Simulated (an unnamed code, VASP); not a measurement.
# Co2CuS4 (Carrollite): VASP beside the unnamed code

Aim: how closely do two programs agree when they are given the same cell, functional and k mesh? The cell is taken from a series of VASP runs on this material, whose earlier steps may have relaxed, scaled or displaced it; both programs get it as it stands.

Calculated with the unnamed code; plane waves, with VASP 6.6.1 beside it; single point at PBE, DFT+U.

## 1. The starting structure

Symmetry: Fd-3m, No. 227, cubic system. The conventional cell has a = 9.464 Å, b = 9.464 Å, c = 9.464 Å, α = 90.00°, β = 90.00°, γ = 90.00°. Nearest to Co lie 6 S at 2.30 Å. Nearest to Cu lie 4 S at 2.16 Å. S has 1 Cu at 2.16 Å and 3 Co at 2.30 Å nearest. Farther neighbours and most contacts between anions are not listed.

## 2. The unnamed code: single point, PBE, DFT+U

The unnamed code runs on its default PAW (the set named soft_2) files.

With cell and atoms fixed, the geometry can't cause a difference; cores, projectors, grids and the points listed under the comparison can.

Input file input.yaml:

```yaml
crystal:
  lattice:
    - [0.0, 4.732, 4.732]
    - [4.732, 0.0, 4.732]
    - [4.732, 4.732, 0.0]
  atoms:
    - { symbol: Co, position: [0.125, 0.125, 0.125], spin: 3.0 }
    - { symbol: Co, position: [0.625, 0.125, 0.125], spin: 3.0 }
    - { symbol: Co, position: [0.125, 0.125, 0.625], spin: 3.0 }
    - { symbol: Co, position: [0.125, 0.625, 0.125], spin: 3.0 }
    - { symbol: Cu, position: [0.75, 0.75, 0.75], spin: -1.0 }
    - { symbol: Cu, position: [0.5, 0.5, 0.5], spin: -1.0 }
    - { symbol: S, position: [0.882, 0.882, 0.882] }
    - { symbol: S, position: [0.896, 0.368, 0.368] }
    - { symbol: S, position: [0.882, 0.882, 0.354] }
    - { symbol: S, position: [0.368, 0.896, 0.368] }
    - { symbol: S, position: [0.354, 0.882, 0.882] }
    - { symbol: S, position: [0.368, 0.368, 0.368] }
    - { symbol: S, position: [0.882, 0.354, 0.882] }
    - { symbol: S, position: [0.368, 0.368, 0.896] }
hamiltonian:
  xc: pbe
  pseudopotentials: { kind: paw }
  hubbard:
    sites:
      - { species: Co, l: d, u_eff: 3.5 }
      - { species: Cu, l: d, u_eff: 6.0 }
magnetization:
  spin_polarized: true
kpoints:
  mp_grid: { grid: [4, 4, 4] }
scf:
  occupations: { method: fermi_dirac, width: 0.1 }
  n_extra_bands: 16
output:
  forces: true
  stress: true
  eigenvalues: true
```

Launch:

```console
dft run input.yaml --threads 4 --pin off --max-ram 9216MiB --backend cpu --events-out ev --progress --plain --runs-dir out
```

Numbers of over 12 decimals in the logs are rounded to 6 here.

Log:

```text
Warning: the band count 93 (scf.n_extra_bands) hosts the net moment |M| = 10.0000 μB (N_el = 154) but caps the reachable moment at 2·n_bands − N_el = 32.0000 μB, below the 101 bands that the automatic rule leaves for it — a moment growing past the seed, or the majority channel's smearing tail, pins there with fewer empty majority states than that count leaves; raise or omit scf.n_extra_bands unless the cap is intended
Co: projections on atomic orbitals take those of the free atom [Ne] 3s2 3p6 3d7 4s2, of charge +0.00 (hamiltonian.pseudopotentials.projection_atoms); the dataset's partial waves leave at most 1.4e-6 of an orbital's norm unspanned inside its sphere
Cu: projections on atomic orbitals take those of the free atom [Ne] 3s2 3p6 3d10 4s1, of charge +0.00 (hamiltonian.pseudopotentials.projection_atoms); the dataset's partial waves leave at most 2.0e-6 of an orbital's norm unspanned inside its sphere
S: projections on atomic orbitals take those of the free atom [Ne] 3s2 3p4, of charge +0.00 (hamiltonian.pseudopotentials.projection_atoms); the dataset's partial waves leave at most 1.6e-7 of an orbital's norm unspanned inside its sphere
scf.n_extra_bands = 16 over 77 filled bands (N_el = 154.0): the run solves 93 bands
Engine: dft, aarch64-unknown-linux-gnu
Pseudopotentials: kind: paw
Pseudopotential: Co, paw, valence charge 17, recommended cutoff 420 eV (normal), Co.paw
Pseudopotential: Cu, paw, valence charge 19, recommended cutoff 420 eV (normal), Cu.paw
Pseudopotential: S, paw, valence charge 6, recommended cutoff 420 eV (normal), S.paw
Functional definition: PBE
  parameter kappa = 0.804
  parameter beta = 0.066725
  exchange = pbe_x(kappa = kappa, mu = beta*pi^2/3)
  correlation = pbe_c(beta = beta)
Crystal: 14 atoms, lattice volume = 211.916 Å³
Basis set: ecut = 420 eV, 4111 PW (Γ), exchange–correlation on 90×90×90 points (8 copies of the dense FFT grid, shifted against one another)
Bands: 93, of which v1, the nominal top of the filled ones, is band 77 counted from 1 (76 counted from 0)
Symmetry: 48 space group operations
Space group: Fd-3m (ITA 227), of the structure as read, at distance tolerance 6.0e-5 Å
Magnetic group: BNS 227.128 (UNI 1630), of the structure as read, at distance tolerance 6.0e-5 Å
k-points: 8 of 64
Non-local potential: Co, projectors of the file, l = 0: 3, l = 1: 2, l = 2: 3, l = 3: 1
Non-local potential: Cu, projectors of the file, l = 0: 3, l = 1: 2, l = 2: 3, l = 3: 1
Non-local potential: S, projectors of the file, l = 0: 2, l = 1: 2, l = 2: 2
PAW form: soft (Blöchl's): semilocal exchange-correlation on the pseudo side does not see the compensation charge
PAW one-centre angular grid: Co, 590 points (default); XC on 64 Gauss nodes
PAW one-centre angular grid: Cu, 590 points (default); XC on 64 Gauss nodes
PAW one-centre angular grid: S, 110 points (default); XC on 64 Gauss nodes
Initial density: superposition of atomic densities (chi_scale 0.1, normalization cell, long waves kept (reshape's long-wave potential 0.01 eV rms))
Starting moments: Σ|m| = 14 μB on 6 of 14 sites
Initial wavefunctions: pseudopotential atomic-orbital guess
Functional: x = pbe(κ = 0.804, μ = 0.219515), c = pbe(β = 0.066725)
SCF iter   1: F=—  HF=-40966.380642 eV  |F-HF|=—  |Δ(HF+E_count)|=         —  Δρ=1.99e-1 (↑1.24e-1 ↓1.99e-1)  dr2=1.62e2  dr2_m=1.82e1  M=2.236 μB ∫|m|=7.531 μB  β_m=0.30  ethr=3.10e-3  ⟨swp⟩=5.8  Hψ=5546  notcnv=0  defer=16
preconditioner: auto → Kerker (q_TF=auto, 2.587 Å⁻¹)  [metal: Δε(μ)=0.021 eV  Ē_g=8.488 eV  σ=0.100 eV  W_gap=0.05  n_scr=58 (ndim 8)  ℏωp=26.3 eV  f_vac=0.000  D(μ)=9.40/eV (n_scr^D=64)]
spin=Collinear: Kerker preconditioning applied to the charge; magnetization (m = ρ↑ − ρ↓) channel mixes plain (no charge-response kernel on spin).
SCF iter   2: F=—  HF=-40968.630943 eV  |F-HF|=—  |Δ(HF+E_count)|=    2.25e0  Δρ=1.21e-1 (↑1.21e-1 ↓9.55e-2)  dr2=4.74e1  dr2_m=4.79e0  M=9.738 μB ∫|m|=10.381 μB  β_m=0.30  ethr=3.10e-3  ⟨swp⟩=4.0  Hψ=4266  notcnv=0  defer=40
SCF iter   3: F=—  HF=-40962.287937 eV  |F-HF|=—  |Δ(HF+E_count)|=    6.34e0  Δρ=6.93e-2 (↑5.80e-2 ↓6.93e-2)  dr2=6.26e0  dr2_m=6.85e0  M=4.629 μB ∫|m|=7.289 μB  β_m=0.30  ethr=3.10e-3  ⟨swp⟩=3.0  Hψ=3335  notcnv=0  defer=38
SCF iter   4: F=—  HF=-40962.944346 eV  |F-HF|=—  |Δ(HF+E_count)|=   6.56e-1  Δρ=6.21e-2 (↑4.71e-2 ↓6.21e-2)  dr2=4.46e0  dr2_m=5.32e0  M=3.599 μB ∫|m|=6.967 μB  β_m=0.30  ethr=3.10e-3  ⟨swp⟩=2.0  Hψ=2486  notcnv=0  defer=41
SCF iter   5: F=—  HF=-40965.758449 eV  |F-HF|=—  |Δ(HF+E_count)|=    2.81e0  Δρ=6.50e-2 (↑5.54e-2 ↓6.50e-2)  dr2=2.63e1  dr2_m=6.00e-1  M=6.534 μB ∫|m|=8.777 μB  β_m=0.30  ethr=2.90e-3  ⟨swp⟩=3.2  Hψ=3057  notcnv=0  defer=41
SCF iter   6: F=—  HF=-40963.479634 eV  |F-HF|=—  |Δ(HF+E_count)|=    2.28e0  Δρ=4.02e-2 (↑3.43e-2 ↓4.02e-2)  dr2=2.11e-1  dr2_m=2.67e0  M=3.511 μB ∫|m|=7.075 μB  β_m=0.30  ethr=2.90e-3  ⟨swp⟩=2.9  Hψ=2710  notcnv=0  defer=42
SCF iter   7: F=—  HF=-40963.980674 eV  |F-HF|=—  |Δ(HF+E_count)|=   5.01e-1  Δρ=3.96e-2 (↑3.96e-2 ↓2.86e-2)  dr2=4.37e-1  dr2_m=2.20e0  M=3.030 μB ∫|m|=6.771 μB  β_m=0.30  ethr=1.37e-4  ⟨swp⟩=2.0  Hψ=3078  notcnv=0  defer=54
[...]
SCF iter  10: F=—  HF=-40966.283447 eV  |F-HF|=—  |Δ(HF+E_count)|=    1.16e0  Δρ=9.54e-3 (↑8.37e-3 ↓9.54e-3)  dr2=1.07e-1  dr2_m=1.25e-1  M=-0.104 μB ∫|m|=2.793 μB  β_m=0.42  ethr=1.70e-4  ⟨swp⟩=3.1  Hψ=15100  notcnv=0  defer=208
SCF iter  11: F=—  HF=-40966.341114 eV  |F-HF|=—  |Δ(HF+E_count)|=   5.77e-2  Δρ=4.35e-3 (↑4.35e-3 ↓2.76e-3)  dr2=4.78e-2  dr2_m=1.06e-2  M=-0.242 μB ∫|m|=2.044 μB  β_m=0.52  ethr=6.96e-5  ⟨swp⟩=2.0  Hψ=11162  notcnv=0  defer=208
SCF iter  12: F=—  HF=-40966.377590 eV  |F-HF|=—  |Δ(HF+E_count)|=   3.65e-2  Δρ=4.38e-3 (↑3.43e-3 ↓4.38e-3)  dr2=7.80e-2  dr2_m=4.83e-3  M=-0.194 μB ∫|m|=1.545 μB  β_m=0.42  ethr=3.10e-5  ⟨swp⟩=2.1  Hψ=11882  notcnv=0  defer=193
SCF iter  13: F=—  HF=-40966.382838 eV  |F-HF|=—  |Δ(HF+E_count)|=   5.25e-3  Δρ=1.85e-3 (↑1.20e-3 ↓1.85e-3)  dr2=3.83e-3  dr2_m=3.22e-3  M=-0.167 μB ∫|m|=1.234 μB  β_m=0.66  ethr=3.10e-5  ⟨swp⟩=2.0  Hψ=10420  notcnv=0  defer=193
SCF iter  14: F=—  HF=-40966.391955 eV  |F-HF|=—  |Δ(HF+E_count)|=   9.12e-3  Δρ=1.58e-3 (↑1.58e-3 ↓1.25e-3)  dr2=3.44e-3  dr2_m=2.77e-3  M=-0.126 μB ∫|m|=1.024 μB  β_m=0.83  ethr=2.49e-6  ⟨swp⟩=2.0  Hψ=12315  notcnv=0  defer=189
SCF iter  15: F=—  HF=-40966.407670 eV  |F-HF|=—  |Δ(HF+E_count)|=   1.57e-2  Δρ=3.39e-3 (↑2.44e-3 ↓3.39e-3)  dr2=5.18e-2  dr2_m=9.71e-4  M=-0.069 μB ∫|m|=0.591 μB  β_m=0.24  ethr=2.24e-6  ⟨swp⟩=2.0  Hψ=12413  notcnv=0  defer=189  recentre
SCF iter  16: F=—  HF=-40966.400217 eV  |F-HF|=—  |Δ(HF+E_count)|=   7.45e-3  Δρ=9.84e-4 (↑9.84e-4 ↓7.22e-4)  dr2=7.58e-4  dr2_m=1.26e-3  M=-0.089 μB ∫|m|=0.724 μB  β_m=0.61  ethr=2.24e-6  ⟨swp⟩=2.0  Hψ=12578  notcnv=0  defer=189
SCF iter  17: F=—  HF=-40966.408562 eV  |F-HF|=—  |Δ(HF+E_count)|=   8.34e-3  Δρ=7.30e-4 (↑7.30e-4 ↓5.79e-4)  dr2=3.14e-3  dr2_m=5.56e-5  M=-0.014 μB ∫|m|=0.125 μB  β_m=0.59  ethr=4.92e-7  ⟨swp⟩=3.0  Hψ=14307  notcnv=0  defer=189
SCF iter  18: F=—  HF=-40966.408755 eV  |F-HF|=—  |Δ(HF+E_count)|=   1.93e-4  Δρ=4.00e-4 (↑4.00e-4 ↓3.55e-4)  dr2=1.13e-3  dr2_m=1.63e-5  M=0.002 μB ∫|m|=0.025 μB  β_m=0.56  ethr=4.92e-7  ⟨swp⟩=2.0  Hψ=12180  notcnv=0  defer=189
an SCF from ferrimagnetic starting moments (3.00, 3.00, 3.00, 3.00, -1.00, -1.00, 0.00, 0.00, 0.00, 0.00, 0.00, 0.00, 0.00, 0.00 Bohr magnetons, atom by atom) was given up at its iteration 18, 0.03 meV above the state that the run had reached, since its moments had collapsed: that state stands
WARN: the starting moments were not kept: the SCF closed with an absolute magnetisation of 9.2e-6 μB, where they sum to 14 μB in size (6 sites). That is at most 0.1 of that sum. Measured as dr2_m measures the in/out step, that magnetisation stands 1.1e-11 eV from none, at or under the dr2_threshold of 1.0e-7 eV: it is no larger than a step whose dr2_m would equal this threshold. The system may hold no moment; this SC [...]
SCF converged after 27 iterations
Magnetization: 0.0000 μB (77.0000 up, 77.0000 down)
Absolute magnetization: 0.0000 μB (∫|ρ↑−ρ↓|, with the PAW one-centre terms)
Spin contamination: 0.0000 ħ² per cell (⟨S²⟩ above its minimum at these occupations)
Per-site moments (μB) at R_I (Å): [(-4.0792200195571884e-7, 0.949435), (-4.079220019334841e-7, 0.949435), (-4.079220022119477e-7, 0.949435), (-4.0792200108154425e-7, 0.949435), (1.304573564077877e-7, 0.892551), (1.3045735666294858e-7, 0.892551), (2.7178706501464803e-7, 0.892551), (2.7178706522266243e-7, 0.892551), (2.717870647060622e-7, 0.892551), (2.717870649426592e-7, 0.892551), (2.7178706505262644e-7, 0.892551), (2.717870648426737e-7, 0.892551), (2.7178706506782687e-7, 0.892551), (2.7178706516348156e-7, 0.892551)]
Free energy (F): -40966.408784 eV
Harris-Foulkes:  -40966.408784 eV  (|F-HF|=3.49e-9)
Internal energy: -40966.226901 eV  (E = F + TS)
E sigma→0 (E₀):  -40966.317843 eV
Entropy (-TS):   -0.181883 eV (-12.992 meV/atom)
Fermi energy:    10.021186 eV
--- Per-component energies (eV) ---
  E_band       = -2362.351610
  E_kinetic    = 3273.037554
  E_local      = -27517.958545  (includes V_loc(G=0)·N_el)
  E_nonlocal   = 2841.990186
  E_hartree    = 11898.132078
  E_xc         = -1591.266268
  E_vxc        = -1751.132605  (∫ρ·V_xc dr)
  E_hubbard    = 9.670257  (on-site DFT+U / exact-exchange correction)
  E_vhub       = -93.648060  (the Hubbard potential's part of the band-sum identity)
  E_paw        = -14197.109403  (= ΣΔE_a)
  E_vpaw       = -2910.901829  (= ΣTr[D̂ρ^β])
  E_aug_tail   = 0.000860  (compensation charges beyond the density's cutoff)
  E_ewald      = -15682.723622
  E_smearing   = -0.181883  (= −TS)
  E_closure    = 0.000000  (closes the sum)
  Σ components = -40966.408784   (vs F -40966.408784, Δ=0.00e0)
--- Forces (eV/Å), atoms counted from 1 ---
  atom   1  Co     0.00000000    -0.00000000     0.00000000
  atom   2  Co     0.00000000     0.00000000    -0.00000000
  atom   3  Co     0.00000000     0.00000000     0.00000000
  atom   4  Co     0.00000000     0.00000000     0.00000000
  atom   5  Cu    -0.00000000    -0.00000000     0.00000000
  atom   6  Cu    -0.00000000    -0.00000000     0.00000000
  atom   7  S      1.07987528     1.07987528     1.07987528
  atom   8  S     -1.07987528     1.07987528     1.07987528
  atom   9  S     -1.07987528    -1.07987528     1.07987528
  atom  10  S      1.07987528    -1.07987528     1.07987528
  atom  11  S      1.07987528    -1.07987528    -1.07987528
  atom  12  S     -1.07987528    -1.07987528    -1.07987528
  atom  13  S     -1.07987528     1.07987528    -1.07987528
  atom  14  S      1.07987528     1.07987528    -1.07987528
  max |Σ_I F_I| component: 1.11e-15 eV/Å
--- Stress (GPa, compression-positive) ---
        0.845816       0.000000       0.000000
        0.000000       0.845816      -0.000000
       -0.000000       0.000000       0.845816
  P = ⅓ Tr σ = 0.8458 GPa (8.458 kbar)
--- Band table (eV; the first three rows and the last of 16) ---
  k-point 0 ↑: bands = [... 73 lower, 8.5639, 8.5639, 10.6034, 10.6034, 10.6034, 12.4042, 12.4042, 12.4042, ... 12 higher]
  k-point 1 ↑: bands = [... 73 lower, 8.7997, 8.7997, 9.8238, 10.4253, 10.4253, 11.9683, 11.9795, 11.9795, ... 12 higher]
  k-point 2 ↑: bands = [... 73 lower, 9.1720, 9.4181, 9.4181, 9.8987, 9.8987, 11.5194, 11.7021, 11.7021, ... 12 higher]
  k-point 7 ↓: bands = [... 73 lower, 8.9175, 9.4452, 9.4452, 9.7320, 9.7320, 11.2276, 11.2276, 11.5904, ... 12 higher]
Occupation matrices written to <dir>
```

Elapsed: 2 min, on 4 threads of Arm Neoverse V1, shared host; peak memory 1.6 GiB; 7.7 min of CPU time.

Reading the cycles: dr2 is the Hartree energy of the density residual (eV), the measure of convergence; HF is the Harris–Foulkes estimate of the energy, which meets the free energy F at convergence.

The run ends at a pressure of 0.85 GPa, with forces up to 1.9 eV/Å.

(Continued in part 2 of 2.)

[Lines on the potential files, build, host, timing and source positions are cut from VASP's logs without a mark.]

[Logs are printed without paths, hosts, clocks, repeated set-up lines and the standing remarks that a program may print on its own settings, such as how far it seeks lower states.]

[Hosts, paths, dates, database ids (printed as entryN), source tags and the programs' standing remarks are cut or masked in the printed files.]
